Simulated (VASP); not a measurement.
**Energy against moment in TiCo**

Aim: the energy of TiCo as a function of its total moment. The start is a computed cell from the Materials Project.

Calculated with VASP 6.6.1; LDA, DFT+U (Co d 4 eV), spin-polarised from a ferromagnetic start (one magnetic atom a cell); plane waves and PAW (Co, Ti_sv), in the first sound run; inputs show where later runs differ.

Report form: the programs' logs are mostly left out.

### 1. Set-up

Symmetry: Pm-3m, No. 221, cubic system. The conventional cell has a = 2.986 Å, b = 2.986 Å, c = 2.986 Å, α = 90.00°, β = 90.00°, γ = 90.00°. Co has 8 Ti at 2.59 Å nearest. Nearest to Ti lie 8 Co at 2.59 Å. Farther neighbours are not listed.

Structure file:

```cif
data_structure
_symmetry_space_group_name_H-M 'P 1'
_symmetry_Int_Tables_number 1
_cell_length_a 2.9861
_cell_length_b 2.9861
_cell_length_c 2.9861
_cell_angle_alpha 90.000
_cell_angle_beta 90.000
_cell_angle_gamma 90.000
_cell_volume 26.63
loop_
_atom_site_label
_atom_site_type_symbol
_atom_site_fract_x
_atom_site_fract_y
_atom_site_fract_z
_atom_site_occupancy
Co1 Co 0.50000 0.50000 0.50000 1
Ti2 Ti 0.00000 0.00000 0.00000 1
```

### 2. Free moment

The unconstrained run gives the moment and the energy to count from.

INCAR reads:

```
SYSTEM = TiCo
PREC = Accurate
ENCUT = 350
EDIFF = 1E-06
NELM = 150
ISMEAR = 1
SIGMA = 0.05
LREAL = .FALSE.
ALGO = Normal
GGA = CA
NBANDS = 19
ISPIN = 2
MAGMOM = 2 0
LDAU = .TRUE.
LDAUTYPE = 2
LDAUL = 2 -1
LDAUU = 4 0
LDAUJ = 0 0
LDAUPRINT = 1
LASPH = .TRUE.
LMAXMIX = 4
LORBIT = 11
LWAVE = .FALSE.
LCHARG = .FALSE.
AMIX = 0.2
BMIX = 1E-04
AMIX_MAG = 0.8
BMIX_MAG = 1E-04
NEDOS = 1500
```

POSCAR reads:

```
TiCo
1.0
    2.9861109900      0.0000000000      0.0000000000
    0.0000000000      2.9861109900      0.0000000000
    0.0000000000      0.0000000000      2.9861109900
Co Ti
1 1
Direct
    0.5000000000      0.5000000000      0.5000000000
    0.0000000000      0.0000000000      0.0000000000
```

KPOINTS reads:

```
Automatic mesh
0
Gamma
8 8 8
0 0 0
```

Potentials, in the order of the species: Co and Ti_sv (LDA family, release 64).

Run with:

```bash
$ mpirun -np 1 vasp_std
```

Elapsed: 8.8 s, on 1 MPI rank of Intel Xeon 6975P-C (Granite Rapids), shared host; peak memory 0.12 GiB.

The cell holds one magnetic atom, so no antiferromagnetic order fits into it. The k-mesh is coarse for a metal. A U on the itinerant d states of such a compound is hard to justify; it moves the bands at the Fermi level and favours large moments.

This step gave:

* electronic cycles: 17
* electrons: 21
* free energy (TOTEN): -14.28 eV
* energy at zero smearing: -14.28 eV
* Fermi energy: 9.465 eV
* moment of the cell, from the last line of the log: 1.028 μB
* metallic: yes
* DOS at the Fermi level: 1.260 states/eV/cell

Spin moment in the PAW sphere by atom:

| atom | spin moment in the PAW sphere (μB) |
| --- | --- |
| Co1 | 1.49 |
| Ti2 | -0.31 |

The density of states has structure finer than the step of the table below, so its rows give means over 1 eV, whole bins alone (the curve runs from -11.9 to 7.91 eV). Peaks (eV: height): total up -4.1: 3.21, -3.4: 3.65, -3.2: 3.77, 2.5: 2.93; total down -2.4: 3.69, -1.5: 3.54, 1.7: 5.41, 2.4: 3.73; Co s up -5.0: 0.149, -4.7: 0.174, -2.7: 0.127, -1.6: 0.191; Co s down -5.0: 0.116, -4.1: 0.172, -3.5: 0.226, -3.0: 0.116; Co p up -1.4: 0.168, -0.4: 0.245, 0.3: 0.169, 6.1: 0.128.

Means over bins of 0.109 eV. The density of states by energy, zero at the Fermi level; means over each step; 7 of 14 lines; values in states/eV/cell:

| energy (eV) | total up | total down | Co s up | Co s down | Co p up | Co p down | Co d up |
| --- | --- | --- | --- | --- | --- | --- | --- |
| -8 | 0 | 4.9e-5 | 0 | 0 | 0 | 0 | 0 |
| -7 | 0.0448 | 0.0481 | 0.0139 | 0.0148 | 6.0e-4 | 7.0e-4 | 1.2e-4 |
| -6 | 0.121 | 0.116 | 0.0349 | 0.0327 | 0.00412 | 0.00441 | 0.00382 |
| -5 | 0.895 | 0.170 | 0.0858 | 0.0410 | 0.0118 | 0.0103 | 0.497 |
| -4 | 2.18 | 0.516 | 0.0241 | 0.0681 | 0.0359 | 0.0212 | 1.65 |
| -3 | 2.32 | 1.49 | 0.0347 | 0.0835 | 0.0226 | 0.0256 | 1.96 |
| -2 | 0.449 | 2.36 | 0.0584 | 0.0115 | 0.0296 | 0.0549 | 0.141 |
| -1 | 0.400 | 1.09 | 0.0187 | 0.00410 | 0.0506 | 0.108 | 0.0727 |
| 0 | 1.44 | 0.380 | 0.0160 | 0.00151 | 0.106 | 0.0372 | 0.218 |
| 1 | 0.987 | 1.25 | 0.00193 | 0.00378 | 0.0554 | 0.0301 | 0.0733 |
| 2 | 1.26 | 2.78 | 0.00103 | 0.0162 | 0.0263 | 0.0346 | 0.109 |
| 3 | 0.749 | 0.634 | 0.00125 | 0.00221 | 0.0140 | 0.0120 | 0.0688 |
| 4 | 0.319 | 0.349 | 0.00144 | 0.00316 | 0.0209 | 0.0257 | 0.0143 |
| 5 | 0.424 | 0.394 | 0.00606 | 0.00665 | 0.0445 | 0.0430 | 0.0289 |
| 6 | 0.262 | 0.232 | 0.00713 | 0.00646 | 0.0392 | 0.0337 | 0.0207 |
| 7 | 0.0935 | 0.116 | 0.00758 | 0.00344 | 0.0147 | 0.0208 | 0.00822 |

### 3. Fixed spin moment, fixed moment 0

This step: LDA, DFT+U (Co d 4 eV), zero-moment start; plane waves and PAW (Co, Ti_sv) (VASP 6.6.1).

NUPDOWN fixes the difference of up and down electrons.

Changes to INCAR since step 2:

```diff
@@ -12,3 +12,3 @@
 ISPIN = 2
-MAGMOM = 2 0
+MAGMOM = 0 0
 LDAU = .TRUE.
@@ -28,2 +28,2 @@
 BMIX_MAG = 1E-04
-NEDOS = 1500
+NUPDOWN = 0
```

POSCAR is that of step 2.

KPOINTS is that of step 2.

Run with:

```bash
$ mpirun -np 1 vasp_std
```

Wall time 9 s (1 MPI rank); peak memory 0.12 GiB.

This run allows spin, but its moments start at zero, where symmetry between the spins tends to hold them, although Co can carry a moment. Its electron count is odd, so without a moment it is a metal by construction. A U on the itinerant d states of such a compound is hard to justify; it moves the bands at the Fermi level.

This step gave:

- free energy (TOTEN): -13.77 eV
- energy at zero smearing: -13.77 eV

The spin moment in the PAW sphere vanishes on all atoms.

Energy at zero smearing: -13.77477 eV.

### 4. Fixed spin moment, fixed moment 0.22

This step: LDA, DFT+U (Co d 4 eV), spin-polarised, total moment fixed; plane waves and PAW (Co, Ti_sv) (VASP 6.6.1).

Changes to INCAR since step 3:

```diff
@@ -12,3 +12,3 @@
 ISPIN = 2
-MAGMOM = 0 0
+MAGMOM = 0.22 0
 LDAU = .TRUE.
@@ -28,2 +28,2 @@
 BMIX_MAG = 1E-04
-NUPDOWN = 0
+NUPDOWN = 0.22
```

POSCAR is that of step 3.

KPOINTS is that of step 3.

Run with:

```bash
$ mpirun -np 1 vasp_std
```

The job ended after 29 s (1 MPI rank; peak memory 0.13 GiB).

The magnetic state follows from one typed start and may not be the lowest.

Numbers from this step:

| Quantity | Value |
| --- | --- |
| electronic cycles | 54 |
| free energy (TOTEN) | -13.74 eV |
| energy at zero smearing | -13.74 eV |
| moment of the cell, from the last line of the log | 0.22 μB |

Spin moment in the PAW sphere by atom:

| atom | spin moment in the PAW sphere (μB) |
| --- | --- |
| Co1 | -0.452 |
| Ti2 | 0.491 |

Energy at zero smearing: -13.73832 eV.

### 5. Fixed spin moment, fixed moment 0.44

Changes to INCAR since step 4:

```diff
@@ -12,3 +12,3 @@
 ISPIN = 2
-MAGMOM = 0.22 0
+MAGMOM = 0.44 0
 LDAU = .TRUE.
@@ -28,2 +28,2 @@
 BMIX_MAG = 1E-04
-NUPDOWN = 0.22
+NUPDOWN = 0.44
```

POSCAR is that of step 4.

KPOINTS is that of step 4.

Run with:

```bash
$ mpirun -np 1 vasp_std
```

It took 9.6 s on 1 MPI rank; peak memory 0.13 GiB.

Energy at zero smearing: -14.13989 eV.

The run ends at a pressure of -9.47 GPa.

### 6. Fixed spin moment, fixed moment 0.66

Changes to INCAR since step 5:

```diff
@@ -12,3 +12,3 @@
 ISPIN = 2
-MAGMOM = 0.44 0
+MAGMOM = 0.66 0
 LDAU = .TRUE.
@@ -28,2 +28,2 @@
 BMIX_MAG = 1E-04
-NUPDOWN = 0.44
+NUPDOWN = 0.66
```

POSCAR is that of step 5.

KPOINTS is that of step 5.

Run with:

```bash
$ mpirun -np 1 vasp_std
```

Run time: 9.4 s. Hardware: 1 MPI rank; peak memory 0.12 GiB.

Energy at zero smearing: -14.21802 eV.

The run ends at a pressure of -9.69 GPa.

### 7. Fixed spin moment, fixed moment 0.88

Changes to INCAR since step 6:

```diff
@@ -12,3 +12,3 @@
 ISPIN = 2
-MAGMOM = 0.66 0
+MAGMOM = 0.88 0
 LDAU = .TRUE.
@@ -28,2 +28,2 @@
 BMIX_MAG = 1E-04
-NUPDOWN = 0.66
+NUPDOWN = 0.88
```

POSCAR is that of step 6.

KPOINTS is that of step 6.

Run with:

```bash
$ mpirun -np 1 vasp_std
```

Run time: 9.4 s. Hardware: 1 MPI rank; peak memory 0.12 GiB.

Energy at zero smearing: -14.26286 eV.

The run ends at a pressure of -9.46 GPa.

### 8. Fixed spin moment, fixed moment 1.1

Changes to INCAR since step 7:

```diff
@@ -12,3 +12,3 @@
 ISPIN = 2
-MAGMOM = 0.88 0
+MAGMOM = 1.1 0
 LDAU = .TRUE.
@@ -28,2 +28,2 @@
 BMIX_MAG = 1E-04
-NUPDOWN = 0.88
+NUPDOWN = 1.1
```

POSCAR is that of step 7.

KPOINTS is that of step 7.

Run with:

```bash
$ mpirun -np 1 vasp_std
```

It took 8.4 s on 1 MPI rank; peak memory 0.13 GiB.

Energy at zero smearing: -14.27429 eV.

The run ends at a pressure of -9.56 GPa.

### 9. Fixed spin moment, fixed moment 1.32

Changes to INCAR since step 8:

```diff
@@ -12,3 +12,3 @@
 ISPIN = 2
-MAGMOM = 1.1 0
+MAGMOM = 1.32 0
 LDAU = .TRUE.
@@ -28,2 +28,2 @@
 BMIX_MAG = 1E-04
-NUPDOWN = 1.1
+NUPDOWN = 1.32
```

POSCAR is that of step 8.

KPOINTS is that of step 8.

Run with:

```bash
$ mpirun -np 1 vasp_std
```

It took 9.2 s on 1 MPI rank; peak memory 0.12 GiB.

Spin moment in the PAW sphere by atom:

| atom | spin moment in the PAW sphere (μB) |
| --- | --- |
| Co1 | 1.53 |
| Ti2 | -0.12 |

Energy at zero smearing: -14.23302 eV.

The run ends at a pressure of -9.61 GPa.

### 10. Fixed spin moment, fixed moment 1.54

Changes to INCAR since step 9:

```diff
@@ -12,3 +12,3 @@
 ISPIN = 2
-MAGMOM = 1.32 0
+MAGMOM = 1.54 0
 LDAU = .TRUE.
@@ -28,2 +28,2 @@
 BMIX_MAG = 1E-04
-NUPDOWN = 1.32
+NUPDOWN = 1.54
```

POSCAR is that of step 9.

KPOINTS is that of step 9.

Run with:

```bash
$ mpirun -np 1 vasp_std
```

Wall time 8.4 s (1 MPI rank); peak memory 0.12 GiB.

Energy at zero smearing: -14.17478 eV.

The run ends at a pressure of -9.03 GPa.

### 11. Summary

This step: fixed spin moments, LDA, DFT+U (Co d 4 eV); plane waves and PAW (VASP 6.6.1).

No new run; the numbers come from the runs before.

Numbers from this step:

| Quantity | Value |
| --- | --- |
| free moment | 1.027 μB |
| magnetic energy | 501.8 meV/magnetic atom |

Table of energy above the free run by moment of the cell:

| moment of the cell (μB) | energy above the free run (meV/magnetic atom) |
| --- | --- |
| 0.000 | 502 |
| 0.220 | 538 |
| 0.440 | 137 |
| 0.660 | 58.5 |
| 0.880 | 13.7 |
| 1.100 | 2.23 |
| 1.320 | 43.5 |
| 1.540 | 102 |

### 12. Outcome

| Item | Value |
| --- | --- |
| free moment | 1.03 μB |

Left free, the cell holds 1.03 μB. Forcing 1.54 μB costs 102 meV a magnetic atom. With U the runs can end in different orbital states, so steps in the curve are no smooth property of the moment. Magnetism lowers the energy, by the amount in the table. U on a cell of metallic elements alone is a test of sensitivity more than a model of the material.

[Lines on the potential files, build, host, timing and source positions are cut from VASP's logs without a mark.]

[Logs are printed without paths, hosts, clocks, repeated set-up lines and the standing remarks that a program may print on its own settings, such as how far it seeks lower states.]

[Hosts, paths, dates, database ids (printed as entryN), source tags and the programs' standing remarks are cut or masked in the printed files.]

[Runs that stopped without an error message from VASP are left out.]

[In band tables of VASP the shares of atoms and orbitals are scaled to a sum of 1 inside the atoms' spheres.]
